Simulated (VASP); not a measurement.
# LaTiO3 (Pnma) in VASP: single point with PBEsol

Aim: the single point of LaTiO3 with PBEsol.

All numbers are computed with VASP 6.6.1; they aren't measurements. Logs are shortened: lines on timing, memory, paths and dates and some standing lists are left out, and cuts for length are marked.

## Step 1: The cell of the first run

Symmetry: Pnma, No. 62, orthorhombic system. The conventional cell has a = 5.673 Å, b = 7.938 Å, c = 5.569 Å, α = 90.00°, β = 90.00°, γ = 90.00°. Within 3.5 Å of La (site symmetry m) lie 12 O at 2.47 to 3.41 Å and 6 Ti at 3.25 to 3.46 Å. Ti (site symmetry -1) has 6 O at 2.02 to 2.04 Å within 2.7 Å. Within 2.9 Å of O (site symmetry 1) lie 2 Ti at 2.03 to 2.04 Å and 3 La at 2.50 to 2.74 Å and 8 O at 2.85 to 2.89 Å. O (site symmetry m) has 2 Ti at 2.02 Å and 2 La at 2.47 to 2.53 Å within 2.7 Å.

## Step 2: Single point, PBEsol

Input file INCAR:

```
SYSTEM = LaTiO3
PREC = Accurate
ENCUT = 600
EDIFF = 1E-6
ISMEAR = 0
SIGMA = 0.1
LREAL = .False.
LASPH = .True.
NELM = 200
ALGO = Normal
ISIF = 2
LWAVE = .False.
LCHARG = .False.
GGA = PS
NBANDS = 98
GGA_COMPAT = .False.
LMAXMIX = 6
```

Input file KPOINTS:

```
Automatic mesh
0
Gamma
  4 2 4
  0 0 0
```

Input file POSCAR:

```
LaTiO3
1.0
    5.6732970000      0.0000000000      0.0000000000
    0.0000000000      7.9382880000      0.0000000000
    0.0000000000      0.0000000000      5.5685600000
La Ti O
4 4 12
Direct
    0.9526310000      0.7500000000      0.0075580000
    0.4526310000      0.7500000000      0.4924420000
    0.5473690000      0.2500000000      0.5075580000
    0.0473690000      0.2500000000      0.9924420000
    0.5000000000      0.5000000000      0.0000000000
    0.0000000000      0.0000000000      0.5000000000
    0.0000000000      0.5000000000      0.5000000000
    0.5000000000      0.0000000000      0.0000000000
    0.2892180000      0.4631560000      0.7085170000
    0.7892180000      0.0368440000      0.7914830000
    0.2107820000      0.5368440000      0.2085170000
    0.7107820000      0.9631560000      0.2914830000
    0.7107820000      0.5368440000      0.2914830000
    0.2107820000      0.9631560000      0.2085170000
    0.7892180000      0.4631560000      0.7914830000
    0.2892180000      0.0368440000      0.7085170000
    0.4867310000      0.2500000000      0.0685570000
    0.9867310000      0.2500000000      0.4314430000
    0.0132690000      0.7500000000      0.5685570000
    0.5132690000      0.7500000000      0.9314430000
```

Potentials or basis: VASP PAW PBE potentials, release 64 (La, Ti_sv, O).

Started as:

```sh
$ cat potpaw_PBE.64/La/POTCAR potpaw_PBE.64/Ti_sv/POTCAR potpaw_PBE.64/O/POTCAR > POTCAR
$ mpirun -np 1 vasp_std > vasp.out
```

OUTCAR:

```text
SYSTEM = LaTiO3
   PREC = Accurate
   ENCUT = 600
   EDIFF = 1E-6
   ISMEAR = 0
   LREAL = .False.
   LASPH = .True.
   NELM = 200
   ISIF = 2
   GGA = PS

 ion  position               nearest neighbor table
   1  0.953  0.750  0.008-  19 2.47  14 2.50  11 2.50  20 2.53  13 2.69  12 2.69  10 2.74  15 2.74
                             5 3.25   8 3.25
   2  0.453  0.750  0.492-  20 2.47  13 2.50  12 2.50  19 2.53  11 2.69  14 2.69   9 2.74  16 2.74
                             6 3.25   7 3.25
   3  0.547  0.250  0.508-  17 2.47  16 2.50   9 2.50  18 2.53  15 2.69  10 2.69  12 2.74  13 2.74
                             6 3.25   7 3.25
   4  0.047  0.250  0.992-  18 2.47  15 2.50  10 2.50  17 2.53   9 2.69  16 2.69  11 2.74  14 2.74
                             5 3.25   8 3.25
   5  0.500  0.500  0.000-  17 2.02  20 2.02  11 2.03  15 2.03  13 2.04   9 2.04   1 3.25   4 3.25

   6  0.000  0.000  0.500-  18 2.02  19 2.02  12 2.03  16 2.03  14 2.04  10 2.04   2 3.25   3 3.25

   7  0.000  0.500  0.500-  18 2.02  19 2.02   9 2.03  13 2.03  11 2.04  15 2.04   2 3.25   3 3.25

   8  0.500  0.000  0.000-  17 2.02  20 2.02  10 2.03  14 2.03  12 2.04  16 2.04   1 3.25   4 3.25

   9  0.289  0.463  0.709-   7 2.03   5 2.04   3 2.50   4 2.69   2 2.74
  10  0.789  0.037  0.791-   8 2.03   6 2.04   4 2.50   3 2.69   1 2.74
  11  0.211  0.537  0.209-   5 2.03   7 2.04   1 2.50   2 2.69   4 2.74
  12  0.711  0.963  0.291-   6 2.03   8 2.04   2 2.50   1 2.69   3 2.74
  13  0.711  0.537  0.291-   7 2.03   5 2.04   2 2.50   1 2.69   3 2.74
  14  0.211  0.963  0.209-   8 2.03   6 2.04   1 2.50   2 2.69   4 2.74
  15  0.789  0.463  0.791-   5 2.03   7 2.04   4 2.50   3 2.69   1 2.74
  16  0.289  0.037  0.709-   6 2.03   8 2.04   3 2.50   4 2.69   2 2.74
  17  0.487  0.250  0.069-   5 2.02   8 2.02   3 2.47   4 2.53
  18  0.987  0.250  0.431-   6 2.02   7 2.02   4 2.47   3 2.53
  19  0.013  0.750  0.569-   6 2.02   7 2.02   1 2.47   2 2.53
  20  0.513  0.750  0.931-   5 2.02   8 2.02   2 2.47   1 2.53

  LATTYP: Found a simple orthorhombic cell.
 ALAT       =     5.5685600000
 B/A-ratio  =     1.0188086328
 C/A-ratio  =     1.4255549011

  Lattice vectors:

 A1 = (   0.0000000000,   0.0000000000,   5.5685600000)
 A2 = (   5.6732970000,   0.0000000000,   0.0000000000)
 A3 = (   0.0000000000,   7.9382880000,   0.0000000000)

Analysis of symmetry for initial positions (statically):
=====================================================================
 Subroutine PRICEL returns:
 Original cell was already a primitive cell.

 Routine SETGRP: Setting up the symmetry group for a
 simple orthorhombic supercell.

 Subroutine GETGRP returns: Found  8 space group operations
 (whereof  2 operations were pure point group operations)
 out of a pool of  8 trial point group operations.

The static configuration has the point symmetry S_2 .
 The point group associated with its full space group is D_2h.

Analysis of symmetry for dynamics (positions and initial velocities):
=====================================================================
 Subroutine PRICEL returns:
 Original cell was already a primitive cell.

 Routine SETGRP: Setting up the symmetry group for a
 simple orthorhombic supercell.

 Subroutine GETGRP returns: Found  8 space group operations
 (whereof  2 operations were pure point group operations)
 out of a pool of  8 trial point group operations.

The dynamic configuration has the point symmetry S_2 .
 The point group associated with its full space group is D_2h.

 Subroutine INISYM returns: Found  8 space group operations
 (whereof  2 operations are pure point group operations),
 and found     1 'primitive' translations

----------------------------------------------------------------------------------------

                                     Primitive cell

  volume of cell :     250.7871

  direct lattice vectors                    reciprocal lattice vectors
     5.673297000  0.000000000  0.000000000     0.176264349  0.000000000  0.000000000
     0.000000000  7.938288000  0.000000000     0.000000000  0.125971746  0.000000000
     0.000000000  0.000000000  5.568560000     0.000000000  0.000000000  0.179579640

  length of vectors
     5.673297000  7.938288000  5.568560000     0.176264349  0.125971746  0.179579640

  position of ions in fractional coordinates (direct lattice)
     0.952631000  0.750000000  0.007558000
     0.452631000  0.750000000  0.492442000
     0.547369000  0.250000000  0.507558000
     0.047369000  0.250000000  0.992442000
     0.500000000  0.500000000  0.000000000
     0.000000000  0.000000000  0.500000000
[... 12 lines left out ...]
     0.013269000  0.750000000  0.568557000
     0.513269000  0.750000000  0.931443000

  ion indices of the primitive-cell ions
   primitive index   ion index
                 1           1
                 2           2
                 3           3
                 4           4
                 5           5
                 6           6
[... 12 lines left out ...]
                19          19
                20          20

----------------------------------------------------------------------------------------

 KPOINTS: Automatic mesh

Automatic generation of k-mesh.
 Grid dimensions read from file:
 generate k-points for:    4    2    4

 Generating k-lattice:

  Cartesian coordinates                     Fractional coordinates (reciprocal lattice)
     0.044066087  0.000000000  0.000000000     0.250000000  0.000000000  0.000000000
     0.000000000  0.062985873  0.000000000     0.000000000  0.500000000  0.000000000
     0.000000000  0.000000000  0.044894910     0.000000000  0.000000000  0.250000000

  Length of vectors
     0.044066087  0.062985873  0.044894910

  Shift w.r.t. Gamma in fractional coordinates (k-lattice)
     0.000000000  0.000000000  0.000000000

 Subroutine IBZKPT returns following result:
 ===========================================

 Found     18 irreducible k-points:

 Following reciprocal coordinates:
            Coordinates               Weight
  0.000000  0.000000  0.000000      1.000000
  0.250000  0.000000  0.000000      2.000000
  0.500000  0.000000  0.000000      1.000000
  0.000000  0.500000  0.000000      1.000000
  0.250000  0.500000  0.000000      2.000000
  0.500000  0.500000  0.000000      1.000000
[... 10 lines left out ...]
  0.250000  0.500000  0.500000      2.000000
  0.500000  0.500000  0.500000      1.000000
   k-points           NKPTS =     18   k-points in BZ     NKDIM =     18   number of bands    NBANDS=     98
   number of dos      NEDOS =    301   number of ions     NIONS =     20
   total plane-waves  NPLWV = 147456
   dimension x,y,z NGX =    48 NGY =   64 NGZ =   48
   dimension x,y,z NGXF=    96 NGYF=  128 NGZF=   96
   ions per type =               4   4  12
   NGX,Y,Z   is equivalent  to a cutoff of  14.07, 13.40, 14.33 a.u.
   NGXF,Y,Z  is equivalent  to a cutoff of  28.13, 26.81, 28.66 a.u.
 SYSTEM =  LaTiO3
   PREC   = accura    normal or accurate (medium, high low for compatibility)
   ISTART =      0    job   : 0-new  1-cont  2-samecut
   ICHARG =      2    charge: 1-file 2-atom 10-const
   ISPIN  =      1    spin polarized calculation?
   LNONCOLLINEAR =      F non collinear calculations
   LSORBIT =      F    spin-orbit coupling
   LASPH  =      T    aspherical Exc in radial PAW
   ENCUT  =  600.0 eV  44.10 Ry    6.64 a.u.  11.33 15.85 11.12*2*pi/ulx,y,z
   NELM   =    200;   NELMIN=  2; NELMDL= -5     # of ELM steps
   EDIFF  = 0.1E-05   stopping-criterion for ELM
   LREAL  =      F    real-space projection
   EDIFFG = 0.1E-04   stopping-criterion for IOM
   NSW    =      0    number of steps for IOM
   IBRION =     -1    ionic relax: 0-MD 1-quasi-New 2-CG
   NFREE  =      0    steps in history (QN), initial steepest desc. (CG)
   ISIF   =      2    stress and relaxation
   ISYM   =      2    0-nonsym 1-usesym 2-fastsym
   POTIM  = 0.5000    time-step for ionic-motion
   TEBEG  =    0.0;   TEEND  =   0.0 temperature during run
   PSTRESS=    0.0 pullay stress
   NELECT =     164.0000    total number of electrons
   NUPDOWN=      -1.0000    fix difference up-down
   EMIN   =  10.00;   EMAX   =-10.00  energy-range for DOS
   EFERMI =   0.00;   METHOD = LEGACY
   ISMEAR =     0;   SIGMA  =   0.10  broadening in eV -4-tet -1-fermi 0-gaus
   EFERMI_NEDOS =   21; number of points for ismear=-14 and -15
   IALGO  =     38    algorithm
   IMIX   =      4    mixing-type and parameters
     AMIX     =   0.40;   BMIX     =  1.00
     AMIX_MAG =   1.60;   BMIX_MAG =  1.00
  volume/ion in A,a.u.               =      12.54        84.62
  Fermi-wavevector in a.u.,A,eV,Ry     =   1.420979  2.685261 27.472633  2.019182
  Thomas-Fermi vector in A             =   2.541837
   LORBIT       =      0    0 simple, 1 ext, 2 COOP (PROOUT), +10 PAW based schemes
   GGA     = PS    functional components
   LHFCALC =     F    Hartree Fock is set to
   AEXX    =    0.0000 exact exchange contribution
   IVDW    =     0    specifies the selected vdW correction
   LEPSILON=     F    determine dielectric tensor
   LRPA    =     F    only Hartree local field effects (RPA)
 non-spin polarized calculation
 Gauss-broadening in eV      SIGMA  =   0.10
  energy-cutoff  :      600.00
  volume of cell :      250.79
 maximum number of plane-waves:      8415
 NGX is ok and might be reduce to    48
   NGX = 23   NGY = 31   NGZ = 23

 number of electron     163.9999987 magnetization

 Free energy of the ion-electron system (eV)
  ---------------------------------------------------
  ext. energy  EPLUGINS =         0.00000000
  ---------------------------------------------------
  free energy    TOTEN  =      -183.44038434 eV

  energy without entropy =     -183.36272923  energy(sigma->0) =     -183.40155679

 E-fermi :  10.1256     XC(G=0): -11.7079

 val. band max:       10.1064168257   @ k =   0.0000   0.0000   0.2500
 cond. band min:      10.1476476079   @ k =   0.2500   0.0000   0.2500
 fundamental gap:      0.0412307822
 Fermi energy:        10.1256453277

 k-point     1 :       0.0000    0.0000    0.0000
  band No.  band energies     occupation
      1     -48.0497      2.00000
      2     -48.0483      2.00000
      3     -48.0470      2.00000
      4     -48.0457      2.00000
      5     -24.5896      2.00000
      6     -24.5737      2.00000
[... 1735 lines left out ...]
     93      11.5173      0.00000
     94      11.5174      0.00000
 [bands above 94 left out]

------------------------ aborting loop because EDIFF is reached ----------------------------------------

  FORCE on cell =-STRESS in cart. coord.  units (eV):
  Direction    XX          YY          ZZ          XY          YZ          ZX
  --------------------------------------------------------------------------------------
  -------------------------------------------------------------------------------------
  Total      -10.3022072    -12.0419303    -10.0793433      0.0000000      0.0000000      0.0000000
  in kB      -65.8166217    -76.9310072    -64.3928352      0.0000000      0.0000000      0.0000000
  external PRESSURE =     -69.0468213 kB  Pullay stress =       0.0000000 kB

 VOLUME and BASIS-vectors are now :
 -----------------------------------------------------------------------------
  energy-cutoff  :      600.00
  volume of cell :      250.79
      direct lattice vectors                 reciprocal lattice vectors
     5.673297000  0.000000000  0.000000000     0.176264349  0.000000000  0.000000000
     0.000000000  7.938288000  0.000000000     0.000000000  0.125971746  0.000000000
     0.000000000  0.000000000  5.568560000     0.000000000  0.000000000  0.179579640

 POSITION                                       TOTAL-FORCE (eV/Angst)
 -----------------------------------------------------------------------------------
      5.40456      5.95372      0.04209        -0.018377     -0.000000      0.018394
      2.56791      5.95372      2.74219        -0.018377     -0.000000     -0.018394
      3.10539      1.98457      2.82637         0.018377     -0.000000      0.018394
      0.26874      1.98457      5.52647         0.018377     -0.000000     -0.018394
      2.83665      3.96914      0.00000         0.000000     -0.000000     -0.000000
      0.00000      0.00000      2.78428         0.000000     -0.000000     -0.000000
[... 12 lines left out ...]
      0.07528      5.95372      3.16604         0.013304     -0.000000     -0.024854
      2.91193      5.95372      5.18680         0.013304     -0.000000      0.024854
 -----------------------------------------------------------------------------------
    total drift:                               -0.000000     -0.000000      0.000000

  FREE ENERGIE OF THE ION-ELECTRON SYSTEM (eV)
  ---------------------------------------------------
  free  energy   TOTEN  =      -183.4403843432 eV

  energy  without entropy=     -183.3627292281  energy(sigma->0) =     -183.40155679
```

Wall time 33 min (1 thread of Oxide Virtual Turin-like, shared host); peak memory 0.63 GiB.

Results:

```
Free energy            : -183.4404 eV
Pressure               : -6.9 GPa
Largest force          : 0.030 eV/Å
Band gap on the k mesh : zero (bands 82 and 83 overlap by 0.86 eV)
```

Forces on the atoms (eV/Å):
```
La  -0.018  0.000  0.018
La  -0.018  0.000 -0.018
La   0.018  0.000  0.018
La   0.018  0.000 -0.018
Ti   0.000  0.000  0.000
Ti   0.000  0.000  0.000
Ti   0.000  0.000  0.000
Ti   0.000  0.000  0.000
O   -0.023 -0.002  0.019
O   -0.023  0.002 -0.019
O    0.023  0.002  0.019
O    0.023 -0.002 -0.019
O    0.023  0.002 -0.019
O    0.023 -0.002  0.019
O   -0.023 -0.002 -0.019
O   -0.023  0.002  0.019
O   -0.013  0.000 -0.025
O   -0.013  0.000  0.025
O    0.013  0.000 -0.025
O    0.013  0.000  0.025
```

Levels at points of the mesh, in eV from the Fermi level:
| k point | band 80 | band 81 | band 82 | band 83 | band 84 | band 85 |
| --- | --- | --- | --- | --- | --- | --- |
| (0.00, 0.00, 0.00) | -3.86 | -0.86 | -0.76 | -0.59 | -0.31 | 0.41 |
| (0.50, 0.00, 0.00) | -4.04 | -0.08 | -0.08 | 0.14 | 0.14 | 0.34 |
| (0.00, 0.50, 0.00) | -4.10 | -0.55 | -0.55 | -0.02 | -0.02 | 0.04 |
| (0.50, 0.50, 0.00) | -4.21 | 0.27 | 0.27 | 0.27 | 0.27 | 0.44 |
| (0.00, 0.00, 0.50) | -4.10 | -0.05 | -0.05 | 0.06 | 0.06 | 0.22 |
| (0.50, 0.00, 0.50) | -4.13 | -0.63 | -0.63 | 0.42 | 0.42 | 0.49 |
| (0.00, 0.50, 0.50) | -4.21 | 0.08 | 0.08 | 0.16 | 0.16 | 0.35 |
| (0.50, 0.50, 0.50) | -4.20 | 0.05 | 0.05 | 0.05 | 0.05 | 0.58 |

Caveat: the k points lie up to 0.40 Å⁻¹ apart, too coarse for converged energies and pressures of a metal; the PAW data sets were made with another functional, which shifts forces and pressure a little; spin-orbit coupling is left out, which moves the levels of the heavy elements; semilocal functionals often make such compounds metallic where correlation or magnetic order opens a gap, which also shifts bond lengths.

The gap in the log of VASP goes by the Fermi energy; the results here count the filled bands.